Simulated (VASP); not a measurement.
# Al2FeO4 (Fd-3m) in VASP: single point with PBEsol+D3(BJ)

Aim: the single point of Al2FeO4 with PBEsol+D3(BJ).

Everything below comes from runs of VASP 6.6.1. Logs are shortened: lines on timing, memory, paths and dates and some standing lists are left out, and cuts for length are marked.

## Step 1: The cell of the first run

The structure is cubic, space group Fd-3m (No. 227). The conventional cell has a = 8.084 Å, b = 8.084 Å, c = 8.084 Å, α = 90.00°, β = 90.00°, γ = 90.00°. Within 2.5 Å of Al (site symmetry -3m) lie 6 O at 1.91 Å. Within 2.6 Å of Fe (site symmetry -43m) lie 4 O at 1.95 Å. Within 2.6 Å of O (site symmetry 3m) lie 3 Al at 1.91 Å and 1 Fe at 1.95 Å and 3 O at 2.53 Å.

## Step 2: Single point, PBEsol+D3(BJ), collinear spin, ferromagnetic start

INCAR reads:

```
SYSTEM = Al2FeO4
PREC = Accurate ; ENCUT = 520
EDIFF = 1E-7 ; ISMEAR = 0
SIGMA = 0.1 ; LREAL = .False.
LASPH = .True. ; NELM = 150
ALGO = Normal ; ISIF = 2
LWAVE = .False. ; LCHARG = .False.
ISPIN = 2 ; MAGMOM = 0 0 0 0 4 4 0 0 0 0 0 0 0 0
LORBIT = 11 ; LMAXMIX = 4
GGA = PS ; IVDW = 12
NBANDS = 55
```

KPOINTS reads:

```
Automatic mesh
0
Gamma
  6 6 6
  0 0 0
```

POSCAR reads:

```
Al2FeO4
1.0
    0.0000000000      4.0419570097      4.0419570097
    4.0419570097      0.0000000000      4.0419570097
    4.0419570097      4.0419570097      0.0000000000
Al Fe O
4 2 8
Direct
    0.1250000000      0.1250000000      0.1250000000
    0.6250000000      0.1250000000      0.1250000000
    0.1250000000      0.1250000000      0.6250000000
    0.1250000000      0.6250000000      0.1250000000
    0.7500000000      0.7500000000      0.7500000000
    0.5000000000      0.5000000000      0.5000000000
    0.8894837552      0.8894837552      0.8894837552
    0.9184512656      0.3605162448      0.3605162448
    0.8894837552      0.8894837552      0.3315487344
    0.3605162448      0.9184512656      0.3605162448
    0.3315487344      0.8894837552      0.8894837552
    0.3605162448      0.3605162448      0.3605162448
    0.8894837552      0.3315487344      0.8894837552
    0.3605162448      0.3605162448      0.9184512656
```

Potentials or basis: VASP PAW PBE potentials, release 64 (Al, Fe, O).

Run with:

```console
> cat potpaw_PBE.64/Al/POTCAR potpaw_PBE.64/Fe/POTCAR potpaw_PBE.64/O/POTCAR > POTCAR
> mpirun -np 1 vasp_std > vasp.out
```

OUTCAR:

```text
SYSTEM = Al2FeO4
   PREC = Accurate
   ENCUT = 520
   EDIFF = 1E-7
   ISMEAR = 0
   LREAL = .False.
   LASPH = .True.
   NELM = 150
   ISIF = 2
   ISPIN = 2
   LORBIT = 11
   GGA = PS
   IVDW = 12
 IVDW          = 12

 ion  position               nearest neighbor table
   1  0.125  0.125  0.125-   8 1.91   9 1.91  10 1.91  11 1.91  13 1.91  14 1.91   2 2.86   3 2.86
                             4 2.86   3 2.86   4 2.86   2 2.86
   2  0.625  0.125  0.125-  10 1.91  13 1.91   9 1.91  14 1.91   7 1.91  12 1.91   1 2.86   3 2.86
                             4 2.86   1 2.86   3 2.86   4 2.86
   3  0.125  0.125  0.625-   8 1.91  10 1.91  11 1.91  13 1.91  12 1.91   7 1.91   1 2.86   1 2.86
                             2 2.86   4 2.86   4 2.86   2 2.86
   4  0.125  0.625  0.125-   8 1.91  11 1.91   9 1.91  14 1.91  12 1.91   7 1.91   1 2.86   3 2.86
                             1 2.86   2 2.86   3 2.86   2 2.86
   5  0.750  0.750  0.750-   7 1.95   9 1.95  11 1.95  13 1.95
   6  0.500  0.500  0.500-  12 1.95  10 1.95   8 1.95  14 1.95
   7  0.889  0.889  0.889-   2 1.91   3 1.91   4 1.91   5 1.95
   8  0.918  0.361  0.361-   4 1.91   3 1.91   1 1.91   6 1.95
   9  0.889  0.889  0.332-   2 1.91   4 1.91   1 1.91   5 1.95
  10  0.361  0.918  0.361-   2 1.91   3 1.91   1 1.91   6 1.95
  11  0.332  0.889  0.889-   4 1.91   3 1.91   1 1.91   5 1.95
  12  0.361  0.361  0.361-   2 1.91   3 1.91   4 1.91   6 1.95
  13  0.889  0.332  0.889-   2 1.91   3 1.91   1 1.91   5 1.95
  14  0.361  0.361  0.918-   2 1.91   4 1.91   1 1.91   6 1.95

  LATTYP: Found a face centered cubic cell.
 ALAT       =     8.0839140194

  Lattice vectors:

 A1 = (   0.0000000000,   4.0419570097,   4.0419570097)
 A2 = (   4.0419570097,   0.0000000000,   4.0419570097)
 A3 = (   4.0419570097,   4.0419570097,   0.0000000000)

Analysis of symmetry for initial positions (statically):
=====================================================================
 Subroutine PRICEL returns:
 Original cell was already a primitive cell.

 Routine SETGRP: Setting up the symmetry group for a
 face centered cubic supercell.

 Subroutine GETGRP returns: Found 48 space group operations
 (whereof 24 operations were pure point group operations)
 out of a pool of 48 trial point group operations.

The static configuration has the point symmetry T_d .
 The point group associated with its full space group is O_h .

Analysis of symmetry for dynamics (positions and initial velocities):
=====================================================================
 Subroutine PRICEL returns:
 Original cell was already a primitive cell.

 Routine SETGRP: Setting up the symmetry group for a
 face centered cubic supercell.

 Subroutine GETGRP returns: Found 48 space group operations
 (whereof 24 operations were pure point group operations)
 out of a pool of 48 trial point group operations.

The dynamic configuration has the point symmetry T_d .
 The point group associated with its full space group is O_h .

Analysis of structural, dynamic, and magnetic symmetry:
=====================================================================
 Subroutine PRICEL returns:
 Original cell was already a primitive cell.

 Routine SETGRP: Setting up the symmetry group for a
 face centered cubic supercell.

 Subroutine GETGRP returns: Found 48 space group operations
 (whereof 24 operations were pure point group operations)
 out of a pool of 48 trial point group operations.

The overall configuration has the point symmetry T_d .
 The point group associated with its full space group is O_h .

 Subroutine INISYM returns: Found 48 space group operations
 (whereof 24 operations are pure point group operations),
 and found     1 'primitive' translations

----------------------------------------------------------------------------------------

                                     Primitive cell

  volume of cell :     132.0703

  direct lattice vectors                    reciprocal lattice vectors
     0.000000000  4.041957010  4.041957010    -0.123702454  0.123702454  0.123702454
     4.041957010  0.000000000  4.041957010     0.123702454 -0.123702454  0.123702454
     4.041957010  4.041957010  0.000000000     0.123702454  0.123702454 -0.123702454

  length of vectors
     5.716190422  5.716190422  5.716190422     0.214258935  0.214258935  0.214258935

  position of ions in fractional coordinates (direct lattice)
     0.125000000  0.125000000  0.125000000
     0.625000000  0.125000000  0.125000000
     0.125000000  0.125000000  0.625000000
     0.125000000  0.625000000  0.125000000
     0.750000000  0.750000000  0.750000000
     0.500000000  0.500000000  0.500000000
     0.889483755  0.889483755  0.889483755
     0.918451266  0.360516245  0.360516245
     0.889483755  0.889483755  0.331548734
     0.360516245  0.918451266  0.360516245
[... 101 lines left out ...]
   IALGO  =     38    algorithm
   IMIX   =      4    mixing-type and parameters
     AMIX     =   0.40;   BMIX     =  1.00
     AMIX_MAG =   1.60;   BMIX_MAG =  1.00
  volume/ion in A,a.u.               =       9.43        63.66
  Fermi-wavevector in a.u.,A,eV,Ry     =   1.361688  2.573218 25.227851  1.854195
  Thomas-Fermi vector in A             =   2.488243
   LORBIT       =     11    0 simple, 1 ext, 2 COOP (PROOUT), +10 PAW based schemes
   GGA     = PS    functional components
   LHFCALC =     F    Hartree Fock is set to
   AEXX    =    0.0000 exact exchange contribution
   IVDW    =    12    specifies the selected vdW correction
   LEPSILON=     F    determine dielectric tensor
   LRPA    =     F    only Hartree local field effects (RPA)
 spin polarized calculation
 Gauss-broadening in eV      SIGMA  =   0.10
  energy-cutoff  :      520.00
  volume of cell :      132.07
 maximum number of plane-waves:      3582
 NGX is ok and might be reduce to    48
   NGX = 21   NGY = 21   NGZ = 21

 number of electron      76.0000004 magnetization       8.0000115

 Free energy of the ion-electron system (eV)
  ---------------------------------------------------
  ext. energy  EPLUGINS =         0.00000000
  ---------------------------------------------------
  free energy    TOTEN  =      -110.06906458 eV

  energy without entropy =     -109.99280518  energy(sigma->0) =     -110.03093488

 E-fermi :   8.0454     XC(G=0): -11.6824

 val. band max:        8.0428834154   @ k =   0.3333   0.0000   0.0000
 cond. band min:       8.0542475126   @ k =   0.1667   0.1667   0.0000
 fundamental gap:      0.0113640972
 Fermi energy:         8.0453544387

 spin component 1

 k-point     1 :       0.0000    0.0000    0.0000
  band No.  band energies     occupation
      1     -14.4425      1.00000
      2     -12.9331      1.00000
      3     -12.3254      1.00000
      4     -12.3254      1.00000
      5     -12.3254      1.00000
      6     -11.9604      1.00000
[... 837 lines left out ...]
     49      16.0237      0.00000
     50      16.0237      0.00000
 Fermi energy:         8.0453544387

 spin component 2

 k-point     1 :       0.0000    0.0000    0.0000
  band No.  band energies     occupation
      1     -14.3151      1.00000
      2     -12.7972      1.00000
      3     -12.1874      1.00000
      4     -12.1874      1.00000
      5     -12.1874      1.00000
      6     -11.8194      1.00000
[... 837 lines left out ...]
     49      16.3550      0.00000
     50      16.3550      0.00000
 [bands above 50 left out]

------------------------ aborting loop because EDIFF is reached ----------------------------------------

 Edisp (eV)   -2.84391

 E8    (eV) :    -1.7360

  FORCE on cell =-STRESS in cart. coord.  units (eV):
  Direction    XX          YY          ZZ          XY          YZ          ZX
  --------------------------------------------------------------------------------------
  -------------------------------------------------------------------------------------
  Total       0.27619     0.27619     0.27619     0.00000    -0.00000     0.00000
  in kB       3.35051     3.35051     3.35051     0.00000    -0.00000     0.00000
  external pressure =        3.35 kB  Pullay stress =        0.00 kB

 VOLUME and BASIS-vectors are now :
 -----------------------------------------------------------------------------
  energy-cutoff  :      520.00
  volume of cell :      132.07
      direct lattice vectors                 reciprocal lattice vectors
     0.000000000  4.041957010  4.041957010    -0.123702454  0.123702454  0.123702454
     4.041957010  0.000000000  4.041957010     0.123702454 -0.123702454  0.123702454
     4.041957010  4.041957010  0.000000000     0.123702454  0.123702454 -0.123702454

 POSITION                                       TOTAL-FORCE (eV/Angst)
 -----------------------------------------------------------------------------------
      1.01049      1.01049      1.01049        -0.000000     -0.000000     -0.000000
      1.01049      3.03147      3.03147        -0.000000     -0.000000     -0.000000
      3.03147      3.03147      1.01049        -0.000000     -0.000000     -0.000000
      3.03147      1.01049      3.03147        -0.000000     -0.000000     -0.000000
      6.06294      6.06294      6.06294        -0.000000     -0.000000     -0.000000
      4.04196      4.04196      4.04196        -0.000000     -0.000000     -0.000000
      7.19051      7.19051      7.19051         0.020780      0.020780      0.020780
      2.91438      5.16953      5.16953        -0.020780      0.020780      0.020780
      4.93536      4.93536      7.19051        -0.020780     -0.020780      0.020780
      5.16953      2.91438      5.16953         0.020780     -0.020780      0.020780
      7.19051      4.93536      4.93536         0.020780     -0.020780     -0.020780
      2.91438      2.91438      2.91438        -0.020780     -0.020780     -0.020780
      4.93536      7.19051      4.93536        -0.020780      0.020780     -0.020780
      5.16953      5.16953      2.91438         0.020780      0.020780     -0.020780
 -----------------------------------------------------------------------------------
    total drift:                                0.000000      0.000000     -0.000000

  FREE ENERGIE OF THE ION-ELECTRON SYSTEM (eV)
  ---------------------------------------------------
  free  energy   TOTEN  =      -112.9129770459 eV

  energy  without entropy=     -112.8367176507  energy(sigma->0) =     -112.87484735

 total charge

# of ion       s       p       d       tot
------------------------------------------
    1        0.316   0.405   0.000   0.721
    2        0.316   0.405   0.000   0.721
    3        0.316   0.405   0.000   0.721
    4        0.316   0.405   0.000   0.721
    5        0.352   0.475   6.162   6.989
    6        0.352   0.475   6.162   6.989
    7        1.544   3.585   0.000   5.129
    8        1.544   3.585   0.000   5.129
    9        1.544   3.585   0.000   5.129
   10        1.544   3.585   0.000   5.129
   11        1.544   3.585   0.000   5.129
   12        1.544   3.585   0.000   5.129
   13        1.544   3.585   0.000   5.129
   14        1.544   3.585   0.000   5.129
--------------------------------------------------
tot         14.320  31.251  12.324  57.896

 magnetization (x)

# of ion       s       p       d       tot
------------------------------------------
    1        0.003   0.005   0.000   0.007
    2        0.003   0.005   0.000   0.007
    3        0.003   0.005   0.000   0.007
    4        0.003   0.005   0.000   0.007
    5        0.019   0.072   3.382   3.473
    6        0.019   0.072   3.382   3.473
    7        0.004   0.061   0.000   0.066
    8        0.004   0.061   0.000   0.066
    9        0.004   0.061   0.000   0.066
   10        0.004   0.061   0.000   0.066
   11        0.004   0.061   0.000   0.066
   12        0.004   0.061   0.000   0.066
   13        0.004   0.061   0.000   0.066
   14        0.004   0.061   0.000   0.066
--------------------------------------------------
tot          0.081   0.655   6.765   7.501
```

Wall time 5.8 min (1 thread of AMD EPYC 9R45 (Zen 5), shared host); peak memory 0.46 GiB.

Results:

* Free energy: -112.9130 eV
* Pressure: 0.3 GPa
* Largest force: 0.036 eV/Å
* Band gap on the k mesh: zero (filled and empty bands overlap)
* Net moment: 8.00 μB per cell
* Site moments: Al +0.01; Fe +3.47; O +0.07 μB
* Valence electrons inside the program's atomic spheres: Al 0.72; Fe 6.99; O 5.13
* Dispersion energy per atom: -0.203 eV

Forces on the atoms (eV/Å):
```
Al   0.000  0.000  0.000
Al   0.000  0.000  0.000
Al   0.000  0.000  0.000
Al   0.000  0.000  0.000
Fe   0.000  0.000  0.000
Fe   0.000  0.000  0.000
O    0.021  0.021  0.021
O   -0.021  0.021  0.021
O   -0.021 -0.021  0.021
O    0.021 -0.021  0.021
O    0.021 -0.021 -0.021
O   -0.021 -0.021 -0.021
O   -0.021  0.021 -0.021
O    0.021  0.021 -0.021
```

Caveat: the PAW data sets were made with another functional, which shifts forces and pressure a little; semilocal functionals often make such compounds metallic where correlation or magnetic order opens a gap, which also shifts bond lengths; only a ferromagnetic start was run, and an antiferromagnetic order may lie lower in energy.
